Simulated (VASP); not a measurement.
# SbAs (Stibarsen) (R-3m) in VASP: single point with r2SCAN

Aim: the single point of SbAs (Stibarsen) with r2SCAN.

All numbers are computed with VASP 6.6.1; they aren't measurements. Logs are shortened: lines on timing, memory, paths and dates and some standing lists are left out, and cuts for length are marked.

## 1. The cell of the first run

It takes space group R-3m (No. 166, trigonal). The conventional cell has a = 4.026 Å, b = 4.026 Å, c = 10.837 Å, α = 90.00°, β = 90.00°, γ = 120.00°. Within 3.9 Å of Sb (site symmetry -3m) lie 6 As at 2.94 Å. Within 3.9 Å of As (site symmetry -3m) lie 6 Sb at 2.94 Å.

## 2. Single point, r2SCAN

Contents of POSCAR:

```
SbAs
1.0
    2.0127500000      1.1620620000      3.6123330000
   -2.0127500000      1.1620620000      3.6123330000
    0.0000000000     -2.3241240000      3.6123330000
Sb As
1 1
Direct
    0.5000000000      0.5000000000      0.5000000000
    0.0000000000      0.0000000000      0.0000000000
```

Contents of INCAR.step1:

```
PREC = Accurate
ENCUT = 550
ISMEAR = -1
SIGMA = 0.1
LREAL = False
LASPH = True
NELM = 120
NBANDS = 12
GGA = PE
ALGO = Normal
EDIFF = 1E-5
LWAVE = True
LCHARG = False
GGA_COMPAT = False
```

Contents of INCAR.step2:

```
PREC = Accurate
ENCUT = 550
EDIFF = 1E-6
ISMEAR = -1
SIGMA = 0.1
LREAL = False
LASPH = True
NELM = 120
ALGO = Normal
ISIF = 2
LWAVE = False
LCHARG = False
METAGGA = R2SCAN
LMIXTAU = True
NBANDS = 12
ISTART = 1
GGA_COMPAT = False
```

Contents of KPOINTS:

```
Automatic mesh
0
Gamma
  7 7 7
```

Potentials or basis: VASP PAW PBE potentials, release 64 (Sb, As).

Started as:

```console
> cat potpaw_PBE.64/Sb/POTCAR potpaw_PBE.64/As/POTCAR > POTCAR
> cp INCAR.step1 INCAR
> mpirun -np 1 vasp_std > vasp.out
> cp INCAR.step2 INCAR
> mpirun -np 1 vasp_std > vasp.out
```

OUTCAR:

```text
PREC = Accurate
   ENCUT = 550
   EDIFF = 1E-6
   ISMEAR = -1
   LREAL = False
   LASPH = True
   NELM = 120
   ISIF = 2
   METAGGA = R2SCAN
   ISTART = 1

 ion  position               nearest neighbor table
   1  0.500  0.500  0.500-   2 2.94   2 2.94   2 2.94   2 2.94   2 2.94   2 2.94
   2  0.000  0.000  0.000-   1 2.94   1 2.94   1 2.94   1 2.94   1 2.94   1 2.94

  LATTYP: Found a trigonal (rhomboedric) cell.
 ALAT       =     4.2954045627
 COS(alpha) =     0.5608613771

  Lattice vectors:

 A1 = (   2.0127500000,   1.1620620000,   3.6123330000)
 A2 = (  -2.0127500000,   1.1620620000,   3.6123330000)
 A3 = (   0.0000000000,  -2.3241240000,   3.6123330000)

Analysis of symmetry for initial positions (statically):
=====================================================================
 Subroutine PRICEL returns:
 Original cell was already a primitive cell.

 Routine SETGRP: Setting up the symmetry group for a
 trigonal (rhombohedral) supercell.

 Subroutine GETGRP returns: Found 12 space group operations
 (whereof 12 operations were pure point group operations)
 out of a pool of 12 trial point group operations.

The static configuration has the point symmetry D_3d.

Analysis of symmetry for dynamics (positions and initial velocities):
=====================================================================
 Subroutine PRICEL returns:
 Original cell was already a primitive cell.

 Routine SETGRP: Setting up the symmetry group for a
 trigonal (rhombohedral) supercell.

 Subroutine GETGRP returns: Found 12 space group operations
 (whereof 12 operations were pure point group operations)
 out of a pool of 12 trial point group operations.

The dynamic configuration has the point symmetry D_3d.

 Subroutine INISYM returns: Found 12 space group operations
 (whereof 12 operations are pure point group operations),
 and found     1 'primitive' translations

----------------------------------------------------------------------------------------

                                     Primitive cell

  volume of cell :      50.6942

  direct lattice vectors                    reciprocal lattice vectors
     2.012750000  1.162062000  3.612333000     0.248416346  0.143423214  0.092276469
    -2.012750000  1.162062000  3.612333000    -0.248416346  0.143423214  0.092276469
     0.000000000 -2.324124000  3.612333000     0.000000000 -0.286846428  0.092276469

  length of vectors
     4.295404563  4.295404563  4.295404762     0.301323490  0.301323490  0.301323447

  position of ions in fractional coordinates (direct lattice)
     0.500000000  0.500000000  0.500000000
     0.000000000  0.000000000  0.000000000

  ion indices of the primitive-cell ions
   primitive index   ion index
                 1           1
                 2           2

----------------------------------------------------------------------------------------

 KPOINTS: Automatic mesh

Automatic generation of k-mesh.
 Grid dimensions read from file:
 generate k-points for:    7    7    7

 Generating k-lattice:

  Cartesian coordinates                     Fractional coordinates (reciprocal lattice)
     0.035488049  0.020489031  0.013182353     0.142857143  0.000000000  0.000000000
    -0.035488049  0.020489031  0.013182353     0.000000000  0.142857143  0.000000000
     0.000000000 -0.040978061  0.013182353     0.000000000  0.000000000  0.142857143

  Length of vectors
     0.043046213  0.043046213  0.043046207

  Shift w.r.t. Gamma in fractional coordinates (k-lattice)
     0.000000000  0.000000000  0.000000000

 Subroutine IBZKPT returns following result:
 ===========================================

 Found     44 irreducible k-points:

 Following reciprocal coordinates:
            Coordinates               Weight
  0.000000  0.000000  0.000000      1.000000
  0.142857 -0.000000  0.000000      6.000000
  0.285714  0.000000  0.000000      6.000000
  0.428571 -0.000000  0.000000      6.000000
  0.142857  0.142857  0.000000      6.000000
  0.285714  0.142857 -0.000000     12.000000
[... 16 lines left out ...]
  0.285714  0.285714  0.142857      6.000000
  0.428571  0.285714  0.142857     12.000000
 [... further k-points ...]
   k-points           NKPTS =     44   k-points in BZ     NKDIM =     44   number of bands    NBANDS=     12
   number of dos      NEDOS =    301   number of ions     NIONS =      2
   total plane-waves  NPLWV =  46656
   dimension x,y,z NGX =    36 NGY =   36 NGZ =   36
   dimension x,y,z NGXF=    72 NGYF=   72 NGZF=   72
   ions per type =               1   1
   NGX,Y,Z   is equivalent  to a cutoff of  13.93, 13.93, 13.93 a.u.
   NGXF,Y,Z  is equivalent  to a cutoff of  27.87, 27.87, 27.87 a.u.
 SYSTEM =  unknown system
   PREC   = accura    normal or accurate (medium, high low for compatibility)
   ISTART =      1    job   : 0-new  1-cont  2-samecut
   ICHARG =      0    charge: 1-file 2-atom 10-const
   ISPIN  =      1    spin polarized calculation?
   LNONCOLLINEAR =      F non collinear calculations
   LSORBIT =      F    spin-orbit coupling
   LASPH  =      T    aspherical Exc in radial PAW
   ENCUT  =  550.0 eV  40.42 Ry    6.36 a.u.   8.21  8.21  8.21*2*pi/ulx,y,z
   NELM   =    120;   NELMIN=  2; NELMDL=  0     # of ELM steps
   EDIFF  = 0.1E-05   stopping-criterion for ELM
   LREAL  =      F    real-space projection
   EDIFFG = 0.1E-04   stopping-criterion for IOM
   NSW    =      0    number of steps for IOM
   IBRION =     -1    ionic relax: 0-MD 1-quasi-New 2-CG
   NFREE  =      0    steps in history (QN), initial steepest desc. (CG)
   ISIF   =      2    stress and relaxation
   ISYM   =      2    0-nonsym 1-usesym 2-fastsym
   POTIM  = 0.5000    time-step for ionic-motion
   TEBEG  =    0.0;   TEEND  =   0.0 temperature during run
   PSTRESS=    0.0 pullay stress
   NELECT =      10.0000    total number of electrons
   NUPDOWN=      -1.0000    fix difference up-down
   EMIN   =  10.00;   EMAX   =-10.00  energy-range for DOS
   EFERMI =   0.00;   METHOD = LEGACY
   ISMEAR =    -1;   SIGMA  =   0.10  broadening in eV -4-tet -1-fermi 0-gaus
   EFERMI_NEDOS =   21; number of points for ismear=-14 and -15
   IALGO  =     38    algorithm
   IMIX   =      4    mixing-type and parameters
     AMIX     =   0.40;   BMIX     =  1.00
     AMIX_MAG =   1.60;   BMIX_MAG =  1.00
  volume/ion in A,a.u.               =      25.35       171.05
  Fermi-wavevector in a.u.,A,eV,Ry     =   0.952991  1.800892 12.356699  0.908192
  Thomas-Fermi vector in A             =   2.081605
   LORBIT       =      0    0 simple, 1 ext, 2 COOP (PROOUT), +10 PAW based schemes
   METAGGA = R2SCAN    functional components
   LHFCALC =     F    Hartree Fock is set to
   AEXX    =    0.0000 exact exchange contribution
   IVDW    =     0    specifies the selected vdW correction
   LEPSILON=     F    determine dielectric tensor
   LRPA    =     F    only Hartree local field effects (RPA)
 non-spin polarized calculation
  energy-cutoff  :      550.00
  volume of cell :       50.69
 maximum number of plane-waves:      1517
 NGX is ok and might be reduce to    36
   NGX = 17   NGY = 17   NGZ = 17

 number of electron      10.0000000 magnetization

 Free energy of the ion-electron system (eV)
  ---------------------------------------------------
  ext. energy  EPLUGINS =         0.00000000
  ---------------------------------------------------
  free energy    TOTEN  =       -40.23237288 eV

  energy without entropy =      -40.21060884  energy(sigma->0) =      -40.22149086

 E-fermi :   6.2754     XC(G=0): -10.3505

 val. band max:        6.2033340884   @ k =   0.2857   0.1429   0.1429
 cond. band min:       6.2862106219   @ k =   0.4286  -0.0000   0.0000
 fundamental gap:      0.0828765335
 Fermi energy:         6.2754165931

 k-point     1 :       0.0000    0.0000    0.0000
  band No.  band energies     occupation
      1      -7.7119      2.00000
      2       1.1237      2.00000
      3       3.6001      2.00000
      4       4.8271      2.00000
      5       4.8271      2.00000
      6      10.0009      0.00000
      7      10.0009      0.00000
      8      10.5195      0.00000
      9      11.4281      0.00000
     10      12.5377      0.00000
     11      12.5377      0.00000
     12      14.3692      0.00000

 k-point     2 :       0.1429   -0.0000    0.0000
  band No.  band energies     occupation
      1      -7.4554      2.00000
      2       0.1844      2.00000
      3       3.8073      2.00000
      4       4.8307      2.00000
      5       5.0935      1.99999
      6       9.0201      0.00000
      7       9.0248      0.00000
      8       9.5017      0.00000
      9      12.0347      0.00000
     10      12.2791      0.00000
     11      13.1030      0.00000
     12      15.7594      0.00000

 k-point     3 :       0.2857    0.0000    0.0000
  band No.  band energies     occupation
      1      -6.7031      2.00000
      2      -1.6492      2.00000
      3       4.1182      2.00000
      4       4.9337      2.00000
      5       5.5841      1.99801
      6       7.3238      0.00006
      7       7.5198      0.00001
      8       8.1397      0.00000
      9      12.6186      0.00000
     10      13.8920      0.00000
     11      14.6457      0.00000
     12      18.5130      0.00000
[... 286 lines left out ...]
 k-point    23 :       0.2857    0.2857    0.1429
  band No.  band energies     occupation
      1      -6.8799      2.00000
      2      -1.5238      2.00000
      3       3.8522      2.00000
      4       4.0836      2.00000
      5       5.4831      1.99928
      6       7.8876      0.00000
      7       9.8441      0.00000
      8      10.3073      0.00000
      9      11.2662      0.00000
     10      14.3103      0.00000
     11      14.9971      0.00000
     12      15.9332      0.00000

 k-point    24 :       0.4286    0.2857    0.1429
  band No.  band energies     occupation
      1      -6.2037      2.00000
      2      -2.2200      2.00000
      3       2.3625      2.00000
      4       3.7162      2.00000
      5       4.9322      2.00000
      6       8.5862      0.00000
      7       9.4690      0.00000
      8      10.9525      0.00000
      9      11.7064      0.00000
     10      15.7977      0.00000
     11      16.3237      0.00000
     12      16.4827      0.00000

 [... further k-points ...]

------------------------ aborting loop because EDIFF is reached ----------------------------------------

  FORCE on cell =-STRESS in cart. coord.  units (eV):
  Direction    XX          YY          ZZ          XY          YZ          ZX
  --------------------------------------------------------------------------------------
  -------------------------------------------------------------------------------------
  Total       -0.3679382     -0.3679384     -1.8179762      0.0000000     -0.0000000      0.0000000
  in kB      -11.6285973    -11.6286023    -57.4566905      0.0000000     -0.0000000      0.0000000
  external PRESSURE =     -26.9046300 kB  Pullay stress =       0.0000000 kB

 VOLUME and BASIS-vectors are now :
 -----------------------------------------------------------------------------
  energy-cutoff  :      550.00
  volume of cell :       50.69
      direct lattice vectors                 reciprocal lattice vectors
     2.012750000  1.162062000  3.612333000     0.248416346  0.143423214  0.092276469
    -2.012750000  1.162062000  3.612333000    -0.248416346  0.143423214  0.092276469
     0.000000000 -2.324124000  3.612333000     0.000000000 -0.286846428  0.092276469

 POSITION                                       TOTAL-FORCE (eV/Angst)
 -----------------------------------------------------------------------------------
      0.00000      0.00000      5.41850         0.000000     -0.000000      0.000000
      0.00000      0.00000      0.00000         0.000000      0.000000      0.000000
 -----------------------------------------------------------------------------------
    total drift:                                0.000000      0.000000      0.000000

  FREE ENERGIE OF THE ION-ELECTRON SYSTEM (eV)
  ---------------------------------------------------
  free  energy   TOTEN  =       -40.2323728849 eV

  energy  without entropy=      -40.2106088423  energy(sigma->0) =      -40.22149086
```

Wall time 3 min (1 thread of Intel Xeon 8259CL, shared host); peak memory 0.23 GiB.

What came out:

| Property | Result |
| --- | --- |
| Free energy | -40.2324 eV |
| Pressure | -2.7 GPa |
| Band gap on the k mesh | zero (band 5 reaches 6.81 eV, above the bottom of band 6 at 6.07 eV) |

Stress tensor (GPa, compression positive):
```
-1.16  0.00  0.00
 0.00 -1.16  0.00
 0.00  0.00 -5.75
```

Caveat: the PAW data sets were made with another functional, which shifts forces and pressure a little; spin-orbit coupling is left out, which moves the levels of the heavy elements.
